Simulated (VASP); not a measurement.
# YCo4B: magnetic orders

Wanted: the lowest of several collinear orders of YCo4B. The start is a cell from a database of measured crystal structures.

Main program and level: VASP 6.6.1; PBE, spin-polarised, from parallel moments; plane waves and PAW (Y_sv, Co, B), in the first sound run; inputs show where later runs differ.

### 1. Set-up

It takes space group P6/mmm (No. 191, hexagonal). The conventional cell has a = 5.020 Å, b = 5.020 Å, c = 6.893 Å, α = 90.00°, β = 90.00°, γ = 120.00°. Nearest to Y lie 6 B at 2.90 Å and 12 Co at 2.92 Å. Y has 18 Co at 2.90 to 3.18 Å nearest. Nearest to Co lie 9 Co at 2.43 to 2.90 Å and 3 Y at 2.90 Å. Co has 2 B at 2.08 Å and 7 Co at 2.43 to 2.99 Å and 4 Y at 2.92 to 3.18 Å nearest. Nearest to B lie 6 Co at 2.08 Å and 3 B at 2.90 Å and 3 Y at 2.90 Å. Farther neighbours are not listed.

### 2. Magnetic order, start order ferro

Each run starts from other signs of the moments at the same geometry and cutoff; gentle mixing helps it keep them. Any wave vector in a name is a fraction of the reciprocal vectors of the first cell as typed.

Input file INCAR:

```
SYSTEM = YCo4B
PREC = Normal
ENCUT = 390
EDIFF = 1E-06
NELM = 150
ISMEAR = -1
SIGMA = 0.05
LREAL = .FALSE.
ALGO = Normal
GGA = PE
NBANDS = 76
ISPIN = 2
MAGMOM = 0 0 2 2 2 2 2 2 2 2 0 0
LASPH = .TRUE.
LMAXMIX = 4
LORBIT = 11
LWAVE = .FALSE.
LCHARG = .TRUE.
KPAR = 4
AMIX = 0.2
BMIX = 1E-04
AMIX_MAG = 0.8
BMIX_MAG = 1E-04
```

Input file POSCAR:

```
YCo4B
1.0
    5.0200000000      0.0000000000      0.0000000000
   -2.5100000000      4.3474475270      0.0000000000
    0.0000000000      0.0000000000      6.8930000000
Y Co B
2 8 2
Direct
    0.0000000000      0.0000000000      0.5000000000
    0.0000000000      0.0000000000      0.0000000000
    0.3333333333      0.6666666667      0.0000000000
    0.6666666667      0.3333333333      0.0000000000
    0.5000000000      0.0000000000      0.2830000000
    0.5000000000      0.5000000000      0.2830000000
    0.0000000000      0.5000000000      0.2830000000
    0.0000000000      0.5000000000      0.7170000000
    0.5000000000      0.5000000000      0.7170000000
    0.5000000000      0.0000000000      0.7170000000
    0.3333333333      0.6666666667      0.5000000000
    0.6666666667      0.3333333333      0.5000000000
```

Input file KPOINTS:

```
Automatic mesh
0
Gamma
10 10 8
0 0 0
```

PAW data sets: Y_sv, Co and B (PBE family, release 64).

Started as:

```
> mpirun -np 4 vasp_std
```

Output:

```text
[banner, memory and clock lines left out]
running    4 mpi-ranks, on    1 nodes
 distrk:  each k-point on    1 cores,    4 groups
 distr:  one band on    1 cores,    1 groups

 POSCAR found type information on POSCAR Y CoB
 POSCAR found :  3 types and      12 ions
 LDA part: xc-table for (Slater+PW92), standard interpolation
 POSCAR, INCAR and KPOINTS ok, starting setup
 FFT: planning ... GRIDC
 FFT: planning ... GRID_SOFT
 FFT: planning ... GRID
 WAVECAR not read
 entering main loop
       N       E                     dE             d eps       ncg     rms          rms(c)
DAV:   1     0.752948199409E+03    0.75295E+03   -0.34571E+04 21280   0.130E+03
DAV:   2    -0.156962449854E+02   -0.76864E+03   -0.71964E+03 21280   0.348E+02
DAV:   3    -0.956669846107E+02   -0.79971E+02   -0.70734E+02 23888   0.126E+02
DAV:   4    -0.101599664967E+03   -0.59327E+01   -0.58364E+01 34208   0.285E+01
DAV:   5    -0.101773638202E+03   -0.17397E+00   -0.17336E+00 30800   0.422E+00    0.738E+01
DAV:   6    -0.931994175163E+02    0.85742E+01   -0.57612E+01 27724   0.764E+01    0.385E+01
DAV:   7    -0.110655338545E+03   -0.17456E+02   -0.40432E+01 27584   0.112E+02    0.732E+01
DAV:   8    -0.871537547055E+02    0.23502E+02   -0.44119E+01 30084   0.457E+01    0.324E+01
DAV:   9    -0.858675959446E+02    0.12862E+01   -0.58625E+00 32192   0.241E+01    0.244E+01
DAV:  10    -0.857258088233E+02    0.14179E+00   -0.21849E+00 27432   0.108E+01    0.136E+01
DAV:  11    -0.857295950746E+02   -0.37863E-02   -0.39246E-01 27616   0.483E+00    0.588E+00
DAV:  12    -0.858416210488E+02   -0.11203E+00   -0.35016E-01 30356   0.478E+00    0.497E+00
DAV:  13    -0.858444293563E+02   -0.28083E-02   -0.56382E-02 26788   0.116E+00    0.495E+00
DAV:  14    -0.857832286550E+02    0.61201E-01   -0.31246E-02 28460   0.191E+00    0.488E+00
DAV:  15    -0.859130109621E+02   -0.12978E+00   -0.12062E-01 28660   0.387E+00    0.423E+00
DAV:  16    -0.860295435322E+02   -0.11653E+00   -0.13841E-01 28624   0.270E+00    0.664E+00
DAV:  17    -0.861285212657E+02   -0.98978E-01   -0.86874E-02 32572   0.234E+00    0.811E+00
DAV:  18    -0.862056674991E+02   -0.77146E-01   -0.84572E-02 28244   0.357E+00    0.908E+00
DAV:  19    -0.862153419314E+02   -0.96744E-02   -0.42715E-02 29572   0.145E+00    0.943E+00
DAV:  20    -0.862061789218E+02    0.91630E-02   -0.14645E-02 26712   0.100E+00    0.840E+00
DAV:  21    -0.862029223353E+02    0.32566E-02   -0.58022E-03 32404   0.886E-01    0.781E+00
DAV:  22    -0.862005483766E+02    0.23740E-02   -0.18050E-03 27288   0.194E-01    0.746E+00
DAV:  23    -0.861931079915E+02    0.74404E-02   -0.37585E-03 35696   0.507E-01    0.662E+00
DAV:  24    -0.861862075252E+02    0.69005E-02   -0.63453E-03 28936   0.450E-01    0.542E+00
DAV:  25    -0.861799889280E+02    0.62186E-02   -0.58161E-03 31200   0.318E-01    0.407E+00
DAV:  26    -0.861770986803E+02    0.28902E-02   -0.27863E-03 29820   0.227E-01    0.312E+00
DAV:  27    -0.861742258748E+02    0.28728E-02   -0.45003E-03 29580   0.310E-01    0.185E+00
DAV:  28    -0.861735153057E+02    0.71057E-03   -0.27899E-03 31840   0.273E-01    0.910E-01
DAV:  29    -0.861732894299E+02    0.22588E-03   -0.65577E-04 32524   0.130E-01    0.506E-01
DAV:  30    -0.861732894225E+02    0.74360E-08   -0.14290E-04 29528   0.699E-02    0.337E-01
DAV:  31    -0.861732885447E+02    0.87776E-06   -0.70417E-05 32788   0.491E-02    0.206E-01
DAV:  32    -0.861732636310E+02    0.24914E-04   -0.10685E-04 31156   0.633E-02    0.302E-02
DAV:  33    -0.861732646583E+02   -0.10274E-05   -0.18478E-05 31616   0.278E-02    0.220E-02
DAV:  34    -0.861732659107E+02   -0.12524E-05   -0.18102E-06 16024   0.102E-02    0.197E-02
DAV:  35    -0.861732663796E+02   -0.46889E-06   -0.75496E-07 12236   0.663E-03
   1 F= -.86173266E+02 E0= -.86108088E+02  d E =-.130356E+00  mag=     7.3728
```

The job ended after 7.1 min (4 MPI ranks of Intel Xeon Platinum 8488C (Sapphire Rapids), shared host; peak memory 2.9 GiB).

Lines that name or quote the potential files are left out of all logs, and their timing lines are given in words.

Parts of OUTCAR (step 2):

```text
ion  position               nearest neighbor table
   1  0.000  0.000  0.500-  11 2.90  12 2.90  12 2.90  11 2.90  12 2.90  11 2.90   5 2.92   5 2.92
                            10 2.92  10 2.92   7 2.92   8 2.92   9 2.92   6 2.92   7 2.92   8 2.92
   2  0.000  0.000  0.000-   3 2.90   4 2.90   4 2.90   3 2.90   4 2.90   3 2.90   5 3.18  10 3.18
                             5 3.18  10 3.18   7 3.18   7 3.18   8 3.18   8 3.18   9 3.18   6 3.18
   3  0.333  0.667  0.000-   7 2.43   8 2.43   5 2.43  10 2.43   9 2.43   6 2.43   4 2.90   2 2.90
                             4 2.90   2 2.90   2 2.90   4 2.90
   4  0.667  0.333  0.000-   7 2.43   8 2.43   5 2.43  10 2.43   9 2.43   6 2.43   3 2.90   2 2.90
                             3 2.90   2 2.90   2 2.90   3 2.90
   5  0.500  0.000  0.283-  11 2.08  12 2.08   3 2.43   4 2.43   6 2.51   7 2.51   6 2.51   7 2.51
                             1 2.92   1 2.92  10 2.99   2 3.18   2 3.18
   6  0.500  0.500  0.283-  11 2.08  12 2.08   3 2.43   4 2.43   7 2.51   7 2.51   5 2.51   5 2.51
                             1 2.92   1 2.92   9 2.99   2 3.18   2 3.18
   7  0.000  0.500  0.283-  11 2.08  12 2.08   3 2.43   4 2.43   6 2.51   6 2.51   5 2.51   5 2.51
                             1 2.92   1 2.92   8 2.99   2 3.18   2 3.18
   8  0.000  0.500  0.717-  11 2.08  12 2.08   3 2.43   4 2.43   9 2.51   9 2.51  10 2.51  10 2.51
                             1 2.92   1 2.92   7 2.99   2 3.18   2 3.18
   9  0.500  0.500  0.717-  11 2.08  12 2.08   3 2.43   4 2.43   8 2.51   8 2.51  10 2.51  10 2.51
                             1 2.92   1 2.92   6 2.99   2 3.18   2 3.18
  10  0.500  0.000  0.717-  11 2.08  12 2.08   3 2.43   4 2.43   8 2.51   9 2.51   9 2.51   8 2.51
                             1 2.92   1 2.92   5 2.99   2 3.18   2 3.18
  11  0.333  0.667  0.500-   7 2.08   8 2.08   5 2.08  10 2.08   9 2.08   6 2.08   1 2.90   1 2.90
                             1 2.90
  12  0.667  0.333  0.500-   7 2.08   8 2.08   5 2.08  10 2.08   9 2.08   6 2.08   1 2.90   1 2.90
                             1 2.90

  LATTYP: Found a hexagonal cell.
 ALAT       =     5.0200000000
 C/A-ratio  =     1.3731075697

 Subroutine GETGRP returns: Found 24 space group operations
 (whereof 24 operations were pure point group operations)

The static configuration has the point symmetry D_6h.

 Found     70 irreducible k-points:

   k-points           NKPTS =     70   k-points in BZ     NKDIM =     70   number of bands    NBANDS=     76

   dimension x,y,z NGX =    24 NGY =   24 NGZ =   36
   dimension x,y,z NGXF=    48 NGYF=   48 NGZF=   72

   ENCUT  =  390.0 eV  28.66 Ry    5.35 a.u.   8.08  8.08 11.10*2*pi/ulx,y,z

   NELECT =     100.0000    total number of electrons

 k-points in reciprocal lattice and weights: Automatic mesh
   0.00000000  0.00000000  0.00000000       0.001
   0.10000000 -0.00000000  0.00000000       0.007
   0.20000000 -0.00000000  0.00000000       0.007
   0.30000000 -0.00000000  0.00000000       0.007
   0.40000000 -0.00000000  0.00000000       0.007
   0.50000000 -0.00000000  0.00000000       0.004
   0.10000000  0.10000000  0.00000000       0.007
   0.20000000  0.10000000  0.00000000       0.015
   0.30000000  0.10000000  0.00000000       0.015
[...]
0.40000000  0.20000000  0.50000000       0.007
   0.30000000  0.30000000  0.50000000       0.007

 average (electrostatic) potential at core
       1 -31.9262       2 -32.1998       3 -80.8176       4 -80.8176       5 -80.5007
       6 -80.5007       7 -80.5007       8 -80.5007       9 -80.5007      10 -80.5007
      11 -24.6281      12 -24.6281

 E-fermi :   7.8323

 spin component 1
 k-point     1 :       0.0000    0.0000    0.0000
  band No.  band energies     occupation
    ...
     49       7.3393      0.99995
     50       7.3393      0.99995
     51       7.3455      0.99994
     52       7.3932      0.99985
     53       7.3932      0.99985
     54       7.8405      0.45936
     55       7.8467      0.42881
     56       8.2227      0.00041
     57       8.2227      0.00041
     58       8.9185      0.00000
    ...

 k-point     2 :       0.1000   -0.0000    0.0000
  band No.  band energies     occupation
    ...
     51       7.4122      0.99978
     52       7.5196      0.99808
     53       7.5400      0.99712
     54       7.6648      0.96615
     55       7.7114      0.91822
     56       8.3562      0.00003
     57       8.4416      0.00001
     58       8.5864      0.00000
     59       8.8771      0.00000
     60       9.3191      0.00000
    ...

 k-point     3 :       0.2000   -0.0000    0.0000
  band No.  band energies     occupation
    ...
     50       7.2944      0.99998
     51       7.3738      0.99990
     52       7.4274      0.99970
     53       7.5801      0.99360
     54       7.6104      0.98833
     55       7.9174      0.15419
     56       8.0857      0.00626
     57       8.7861      0.00000
     58       8.7906      0.00000
     59       8.8975      0.00000
    ...

 k-point     4 :       0.3000   -0.0000    0.0000
  band No.  band energies     occupation
    ...
     51       7.3447      0.99994
     52       7.3739      0.99990
     53       7.5321      0.99754
     54       7.6009      0.99033
     55       7.7124      0.91674
     56       8.2935      0.00010
     57       9.0260      0.00000
     58       9.1006      0.00000
     59       9.3892      0.00000
     60       9.5347      0.00000
    ...

 k-point     5 :       0.4000   -0.0000    0.0000
  band No.  band energies     occupation
    ...
     51       7.2967      0.99998
     52       7.3266      0.99996
     53       7.4223      0.99973
     54       7.5213      0.99801
     55       7.6284      0.98334
     56       8.5204      0.00000
     57       9.3019      0.00000
     58       9.3073      0.00000
     59       9.4839      0.00000
     60       9.9048      0.00000
    ...

 k-point     6 :       0.5000   -0.0000    0.0000
  band No.  band energies     occupation
    ...
     51       7.2563      0.99999
     52       7.3215      0.99996
     53       7.3508      0.99993
     54       7.5197      0.99808
     55       7.5972      0.99101
     56       8.5816      0.00000
     57       9.3793      0.00000
     58       9.4596      0.00000
     59       9.4939      0.00000
     60       9.9260      0.00000
    ...

  Total       -3.0607427     -3.0607427     -3.9271735      0.0000000     -0.0000000      0.0000000
  in kB      -32.5980075    -32.5980075    -41.8258072      0.0000000     -0.0000000      0.0000000
  external PRESSURE =     -35.6739407 kB  Pullay stress =       0.0000000 kB

  energy-cutoff  :      390.00
  volume of cell :      150.43
      direct lattice vectors                 reciprocal lattice vectors
     5.020000000  0.000000000  0.000000000     0.199203187  0.115010014  0.000000000
    -2.510000000  4.347447527  0.000000000     0.000000000  0.230020028  0.000000000
     0.000000000  0.000000000  6.893000000     0.000000000  0.000000000  0.145074713

 POSITION                                       TOTAL-FORCE (eV/Angst)
 -----------------------------------------------------------------------------------
      0.00000      0.00000      3.44650        -0.000000     -0.000000      0.000000
      0.00000      0.00000      0.00000        -0.000000     -0.000000      0.000000
     -0.00000      2.89830      0.00000         0.000000     -0.000000      0.000000
      2.51000      1.44915      0.00000         0.000000     -0.000000      0.000000
      2.51000      0.00000      1.95072        -0.000000      0.000000      0.392181
      1.25500      2.17372      1.95072        -0.000000     -0.000000      0.392181
     -1.25500      2.17372      1.95072        -0.000000      0.000000      0.392181
     -1.25500      2.17372      4.94228         0.000000      0.000000     -0.392181
      1.25500      2.17372      4.94228        -0.000000     -0.000000     -0.392181
      2.51000      0.00000      4.94228         0.000000     -0.000000     -0.392181
     -0.00000      2.89830      3.44650        -0.000000      0.000000      0.000000
      2.51000      1.44915      3.44650         0.000000     -0.000000      0.000000
 -----------------------------------------------------------------------------------
    total drift:                                0.000000      0.000000      0.000000

  FREE ENERGIE OF THE ION-ELECTRON SYSTEM (eV)
  ---------------------------------------------------
  free  energy   TOTEN  =       -86.1732663796 eV

  energy  without entropy=      -86.0429104110  energy(sigma->0) =      -86.10808840

 total charge
# of ion       s       p       d       f       tot
--------------------------------------------------
    1        2.231   6.452   1.084   0.066   9.832
    2        2.226   6.397   1.002   0.046   9.671
    3        0.507   0.454   7.225   0.000   8.186
    4        0.507   0.454   7.225   0.000   8.186
    5        0.497   0.536   7.344   0.000   8.377
    6        0.497   0.536   7.344   0.000   8.377
    7        0.497   0.536   7.344   0.000   8.377
    8        0.497   0.536   7.344   0.000   8.377
    9        0.497   0.536   7.344   0.000   8.377
   10        0.497   0.536   7.344   0.000   8.377
   11        0.720   1.080   0.000   0.000   1.800
   12        0.720   1.080   0.000   0.000   1.800
--------------------------------------------------
tot          9.894  19.131  60.600   0.112  89.737

 magnetization (x)
# of ion       s       p       d       f       tot
--------------------------------------------------
    1       -0.006  -0.056  -0.145  -0.004  -0.211
    2       -0.012  -0.054  -0.140  -0.001  -0.207
    3        0.015  -0.024   1.609   0.000   1.599
    4        0.015  -0.024   1.609   0.000   1.599
    5       -0.003  -0.021   0.850   0.000   0.826
    6       -0.003  -0.021   0.850   0.000   0.826
    7       -0.003  -0.021   0.850   0.000   0.826
    8       -0.003  -0.021   0.850   0.000   0.826
    9       -0.003  -0.021   0.850   0.000   0.826
   10       -0.003  -0.021   0.850   0.000   0.826
   11       -0.009  -0.039   0.000   0.000  -0.048
   12       -0.009  -0.039   0.000   0.000  -0.048
--------------------------------------------------
tot         -0.022  -0.363   8.033  -0.005   7.642

[... 6 further parts left out ...]
```

The magnetic state follows from one typed start and may not be the lowest.

This step gave:

- electronic cycles: 35
- electrons: 100
- free energy (TOTEN): -86.1733 eV
- energy at zero smearing: -86.1081 eV
- Fermi energy: 7.832 eV
- moment of the cell, from the last line of the log: 7.373 μB
- metallic: yes

Spin moment in the PAW sphere by atom:

```
atom  spin moment in the PAW sphere (μB)
  Y1                               -0.21
  Y2                               -0.21
 Co3                                1.60
 Co4                                1.60
 Co5                                0.83
 Co6                                0.83
 Co7                                0.83
 Co8                                0.83
 Co9                                0.83
Co10                                0.83
 B11                               -0.05
 B12                               -0.05
```

Force by atom:

```
atom  x (eV/Å)  y (eV/Å)  z (eV/Å)   size
  Y1     0.000     0.000     0.000  0.000
  Y2     0.000     0.000     0.000  0.000
 Co3     0.000     0.000     0.000  0.000
 Co4     0.000     0.000     0.000  0.000
 Co5     0.000     0.000     0.392  0.392
 Co6     0.000     0.000     0.392  0.392
 Co7     0.000     0.000     0.392  0.392
 Co8     0.000     0.000    -0.392  0.392
 Co9     0.000     0.000    -0.392  0.392
Co10     0.000     0.000    -0.392  0.392
 B11     0.000     0.000     0.000  0.000
 B12     0.000     0.000     0.000  0.000
```

Spin density in the ac plane at fractional y = 0.000, with atoms of Y and Co within 0.2 Å of it.

Ten even steps from '_' (-0.1 e/Å³) to '@' (1.2 e/Å³), each cell a mean:
```
____________________________
____________________________
____________________________
__________..::--..__________
__________::**%%==..________
__________::##@@==..________
__________..--==::__________
______________..____________
____________________________
____________________________
____________________________
____________::::..__________
__________..++##--__________
__________::##@@++..________
__________..==++::__________
____________....____________
____________________________
____________________________
____________________________
```
Columns run along a (5.0 Å), rows up along c (6.9 Å). Atoms in or near the plane, at fractional coordinates: Y at (0.00, 0.50), Y at (0.00, 0.00), Co at (0.50, 0.28), Co at (0.50, 0.72).

Valence density in the ac plane at fractional y = 0.000, with atoms of Y and Co within 0.2 Å of it. It is the smooth field of the valence electrons, not physical close to the nuclei.

Values in e/Å³, 19 rows by 14 columns, each cell a mean:
```
4.2 2.9 1.1 0.3 0.2 0.2 0.2 0.2 0.2 0.2 0.2 0.5 1.9 3.7
2.1 1.4 0.5 0.2 0.2 0.2 0.2 0.3 0.2 0.2 0.2 0.3 0.9 1.8
0.6 0.4 0.2 0.2 0.2 0.3 0.5 0.5 0.4 0.2 0.2 0.2 0.3 0.5
0.1 0.1 0.1 0.2 0.3 0.8 2.1 2.7 1.4 0.4 0.2 0.1 0.1 0.1
0.1 0.1 0.1 0.2 0.4 1.9 5.7 7.2 3.8 0.9 0.2 0.1 0.1 0.1
0.1 0.1 0.1 0.2 0.4 2.1 6.3 8.0 4.3 1.0 0.3 0.2 0.1 0.1
0.6 0.4 0.2 0.2 0.3 1.0 2.7 3.5 1.9 0.5 0.2 0.2 0.3 0.5
2.3 1.5 0.6 0.2 0.2 0.3 0.6 0.7 0.5 0.3 0.2 0.3 1.0 2.0
4.3 2.9 1.2 0.3 0.2 0.2 0.3 0.3 0.3 0.2 0.2 0.5 1.9 3.7
4.7 3.3 1.3 0.3 0.2 0.2 0.3 0.3 0.2 0.2 0.2 0.6 2.1 4.2
3.3 2.2 0.9 0.3 0.2 0.3 0.4 0.4 0.3 0.2 0.2 0.4 1.4 2.8
1.2 0.8 0.3 0.2 0.3 0.6 1.4 1.7 1.0 0.4 0.2 0.2 0.5 1.0
0.2 0.2 0.2 0.2 0.4 1.6 4.9 6.1 3.3 0.8 0.3 0.2 0.2 0.2
0.1 0.1 0.1 0.2 0.4 2.2 6.7 8.5 4.5 1.1 0.3 0.2 0.1 0.1
0.1 0.1 0.1 0.2 0.3 1.2 3.7 4.7 2.5 0.6 0.2 0.1 0.1 0.1
0.3 0.2 0.1 0.1 0.2 0.4 0.9 1.1 0.6 0.3 0.2 0.1 0.2 0.2
1.3 0.8 0.3 0.2 0.2 0.2 0.3 0.3 0.3 0.2 0.2 0.2 0.5 1.1
3.3 2.2 0.9 0.2 0.2 0.2 0.2 0.2 0.2 0.2 0.2 0.4 1.4 2.9
4.8 3.3 1.3 0.3 0.2 0.2 0.2 0.2 0.2 0.2 0.2 0.6 2.2 4.2
```
Columns run along a (5.0 Å), rows up along c (6.9 Å). Atoms in or near the plane, at fractional coordinates: Y at (0.00, 0.50), Y at (0.00, 0.00), Co at (0.50, 0.28), Co at (0.50, 0.72).

The largest moment at the end is 1.60 μB, and the moments of the cell sum to 7.37 μB.

(Continued in part 2 of 3.)

[Lines on the potential files, build, host, timing and source positions are cut from VASP's logs without a mark.]

[Logs are printed without paths, hosts, clocks, repeated set-up lines and the standing remarks that a program may print on its own settings, such as how far it seeks lower states.]

[Hosts, paths, dates, database ids (printed as entryN), source tags and the programs' standing remarks are cut or masked in the printed files.]

[Runs that stopped without an error message from VASP are left out.]

[In band tables of VASP the shares of atoms and orbitals are scaled to a sum of 1 inside the atoms' spheres.]
